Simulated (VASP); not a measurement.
# NiW7S16 (a cell with a defect) in VASP: further runs, part 2 of 2

VASP 6.6.1. The steps go on from the part before.

**3. Single point, PBEsol+U, collinear spin, ferromagnetic start**

INCAR

```
PREC     = Accurate       # precision mode
ENCUT    = 350            # plane-wave cutoff, eV
EDIFF    = 1E-5           # SCF threshold, eV
ISMEAR   = 0              # smearing method
SIGMA    = 0.03           # smearing width, eV
LREAL    = Auto         
LASPH    = T              # aspherical terms in the spheres
NELM     = 120            # most SCF steps
ALGO     = Normal         # electronic algorithm
ISIF     = 2              # what is computed and relaxed
LWAVE    = F              # write WAVECAR
LCHARG   = F              # write CHGCAR
ISPIN    = 2              # spin polarisation
MAGMOM   = 0.01 0 0 0 0 0 0 0 0 0 0 0 0 0 0 0 0 0 0 0 0 0 0 0 # initial moments
LORBIT   = 11             # projections on sites
LMAXMIX  = 4              # l up to which the mixer works
LDAU     = T              # DFT+U
LDAUTYPE = 2            
LDAUL    = 2 -1 -1        # shell
LDAUU    = 5 0 0          # U, eV
LDAUJ    = 0 0 0        
LDAUPRINT= 1            
GGA      = PS             # functional
ISYM     = 0            
KPAR     = 4
```

KPOINTS

```
Automatic mesh
0
Gamma
  3 3 2
```

POSCAR

```
NiW7S16                                 
1.0
    6.3064000000      0.0000000000      0.0000000000
   -3.1532000000      5.4615026064      0.0000000000
    0.0000000000      0.0000000000     12.3230000000
  Ni              W               S             
     1     7    16
Direct
     0.2447438283285442    0.3701069694036937    0.2705297780254624
     0.1565471746507480    0.8299628204729782    0.2486667267556939
     0.6647987616639327    0.3307005473818924    0.2456303745127076
     0.6638899936053463    0.8375101003240603    0.2451509068378179
     0.3319942620185986    0.1666918586236412    0.7492220522574804
     0.3319198792350510    0.6662157970687760    0.7492222658594027
     0.8318057625278061    0.1663970649556968    0.7496646237081126
     0.8318985173940266    0.6664601287191970    0.7494243104988026
     0.1648659995052557    0.3329007369573956    0.6223110640121976
     0.1651516364567238    0.8330639251428494    0.6225140928273433
     0.6658903389900516    0.3331989753147603    0.6224651384598835
     0.6657490073505556    0.8336492954535875    0.6224332877155394
     0.3049514401799407    0.1725844323911896    0.1350134396756923
     0.3009918622765499    0.6293102032398395    0.1362150842256737
     0.7786569219207016    0.1404870531860575    0.1088252164632955
     0.8222992816152324    0.6630447768036991    0.1198772762241386
     0.1652736162178018    0.3330976543042639    0.8762875993924016
     0.1657799510393163    0.8333709271317973    0.8765261589026847
     0.6648126042216852    0.3333129100013841    0.8763884322926485
     0.6647098038595930    0.8324756791080302    0.8764117591909575
     0.3519417271590280    0.1649392001390468    0.3787824827751611
     0.3496504245874413    0.6847716259132085    0.3779309909488305
     0.8798161532273068    0.1910460252513059    0.3575110607169192
     0.8291670519687570    0.6667782927116473    0.3736668777211449
```

Potentials or basis: VASP PAW PBE potentials, release 64 (Ni, W_sv, S).

Started as:

```sh
cat potpaw_PBE.64/Ni/POTCAR potpaw_PBE.64/W_sv/POTCAR potpaw_PBE.64/S/POTCAR > POTCAR
mpirun -np 4 vasp_std > vasp.out
```

Run time: 7.9 min. Hardware: 4 MPI ranks of AMD EPYC 9R45 (Zen 5), shared host; peak memory 0.65 GiB.

The run converged. Its results:

```yaml
Free_energy: -187.4868 eV
Pressure: 0.6 GPa
Largest_force: 0.070 eV/Å
Band_gap_on_the_k_mesh: none (metal or under the smearing width)
Net_moment: 0.10 μB per cell
Site_moments: Ni +0.00; W +0.08, -0.01, -0.00, +0.00; S +0.00, +0.01, -0.00 μB
Valence_electrons_inside_the_program's_atomic_spheres: Ni 9.72; W 12.07, 12.08; S 3.70, 3.67, 3.68, 3.69
```

Forces on the atoms (eV/Å):
```
Ni   0.004 -0.003 -0.049
W   -0.051  0.012 -0.040
W   -0.008  0.017  0.010
W   -0.008  0.000 -0.003
W    0.000 -0.001  0.015
W    0.003  0.003  0.016
W    0.002 -0.004  0.017
W   -0.002  0.005  0.010
S    0.003  0.002 -0.006
S    0.004  0.003 -0.008
S   -0.002 -0.003 -0.015
S   -0.001  0.001 -0.009
S    0.012  0.006  0.033
S    0.019 -0.030  0.060
S    0.010  0.008 -0.014
S   -0.003  0.006  0.015
S    0.004  0.004 -0.011
S    0.001  0.000 -0.013
S   -0.002  0.003 -0.011
S    0.003 -0.002 -0.013
S    0.005  0.011  0.010
S    0.013 -0.039 -0.014
S   -0.015 -0.011  0.007
S    0.009  0.012  0.013
```

Stress tensor (GPa, compression positive):
```
1.09 0.21 0.16
0.21 0.23 0.09
0.16 0.09 0.48
```

Levels at points of the mesh, in eV from the Fermi level:
Spin up:
```csv
k point,band 100,band 101,band 102,band 103,band 104,band 105
"(0.00, 0.00, 0.00)",-0.39,-0.26,-0.20,0.20,1.19,1.53
"(0.00, 0.00, 0.50)",-0.41,-0.26,-0.03,0.20,1.19,1.54
```
Spin down:
```tsv
k point	band 99	band 100	band 101	band 102	band 103	band 104	band 105	band 106
(0.00, 0.00, 0.00)	-1.09	-0.37	-0.27	-0.20	0.26	1.21	1.48	2.41
(0.00, 0.00, 0.50)	-0.73	-0.40	-0.26	-0.03	0.25	1.21	1.49	2.41
```

Eigenvalues of the final occupation matrices:
```csv
site,spin,trace,eigenvalues
site 1 d,1,4.33,0.69 0.80 0.94 0.95 0.95
site 1 d,2,4.33,0.71 0.78 0.94 0.95 0.95
```

Caveat: the k mesh is coarse (spacing up to 0.38 Å⁻¹), so the values aren't converged; the PAW data sets were made with another functional, which shifts forces and pressure a little. The run has no spin-orbit coupling, so splittings on W are missing.

**4. Single point, PBEsol+U, collinear spin, zero start**

INCAR, as its differences from that of step 3:

```diff
@@ -13,4 +13,5 @@
 ISPIN    = 2              # spin polarisation
-MAGMOM   = 0.01 0 0 0 0 0 0 0 0 0 0 0 0 0 0 0 0 0 0 0 0 0 0 0 # initial moments
+MAGMOM   = 0 0 0 0 0 0 0 0 0 0 0 0 0 0 0 0 0 0 0 0 0 0 0 0 # initial moments
 LORBIT   = 11             # projections on sites
+NUPDOWN  = 0              # fixed moment
 LMAXMIX  = 4              # l up to which the mixer works
@@ -19,3 +20,3 @@
 LDAUL    = 2 -1 -1        # shell
-LDAUU    = 5 0 0          # U, eV
+LDAUU    = 7 0 0          # U, eV
 LDAUJ    = 0 0 0
```

KPOINTS is that of step 3.

POSCAR is that of step 3.

Started as:

```sh
cat potpaw_PBE.64/Ni/POTCAR potpaw_PBE.64/W_sv/POTCAR potpaw_PBE.64/S/POTCAR > POTCAR
mpirun -np 4 vasp_std > vasp.out
```

It took 5.4 min on 4 MPI ranks of AMD EPYC 9R45 (Zen 5), shared host; peak memory 0.66 GiB.

It converged, with:

```
Free energy                                           : -186.4802 eV
Pressure                                              : 0.3 GPa
Largest force                                         : 0.207 eV/Å
Net moment                                            : 0.00 μB per cell
Valence electrons inside the program's atomic spheres : Ni 9.81; W 12.07, 12.08; S 3.70, 3.67, 3.68, 3.69
```

Forces in eV/Å, atoms in the order of the input:
```
Ni   0.063  0.042 -0.087
W   -0.088 -0.007 -0.093
W   -0.024  0.007  0.035
W   -0.037  0.001  0.036
W   -0.001 -0.001  0.014
W    0.002  0.002  0.016
W    0.001 -0.005  0.018
W   -0.002  0.005  0.010
S    0.003  0.002 -0.004
S    0.004  0.002 -0.006
S    0.000 -0.003 -0.014
S   -0.001  0.002 -0.008
S   -0.041  0.045  0.146
S    0.045 -0.103  0.174
S    0.019  0.021 -0.020
S    0.011  0.012  0.021
S    0.006  0.005 -0.012
S    0.002  0.000 -0.014
S   -0.001  0.003 -0.012
S    0.003 -0.002 -0.015
S   -0.059  0.079 -0.065
S    0.058 -0.138 -0.093
S    0.024  0.012 -0.034
S    0.015  0.018  0.009
```

Stress tensor (GPa, compression positive):
```
 0.88  0.23  0.18
 0.23 -0.02  0.09
 0.18  0.09  0.18
```

Eigenvalues of the final occupation matrices:
```csv
site,spin,trace,eigenvalues
site 1 d,1,4.39,0.70 0.81 0.95 0.96 0.97
site 1 d,2,4.39,0.70 0.81 0.95 0.96 0.97
```

Caveat: the k mesh is coarse (spacing up to 0.38 Å⁻¹), so the values aren't converged; the PAW data sets were made with another functional, which shifts forces and pressure a little; the total moment is fixed, so each spin has its own Fermi level.

**5. Summary**

| task | spin | U | fixed moment (μB) | cell | pressure (GPa) | moment (μB) | largest force (eV/Å) |
| --- | --- | --- | --- | --- | --- | --- | --- |
| relaxation of the atoms | collinear, zero start | Ni d U = 5 eV | 0 | atoms relaxed from: atoms moved at random, drawn with an rms of 0.05 Å | 0.6 | 0.00 | 0.02 |
| single point | collinear, ferromagnetic start | Ni d U = 5 eV | - | as given | 0.6 | 0.10 | 0.07 |
| single point | collinear, zero start | Ni d U = 7 eV | 0 | as given | 0.3 | 0.00 | 0.21 |

Alike in all rows: level PBEsol+U; potentials or basis VASP PAW PBE potentials, release 64 (Ni, W_sv, S); k mesh 3 × 3 × 2; cutoff (eV) 350; smearing gaussian 0.03 eV; the mesh is coarse, so values aren't converged.

Caveats: all runs use coarse meshes; the PAW data sets were made with another functional, which shifts forces and pressure a little; the total moment is fixed, so each spin has its own Fermi level (some runs).

Total energies depend on the potentials used, so only differences within one code and one set of settings carry meaning.
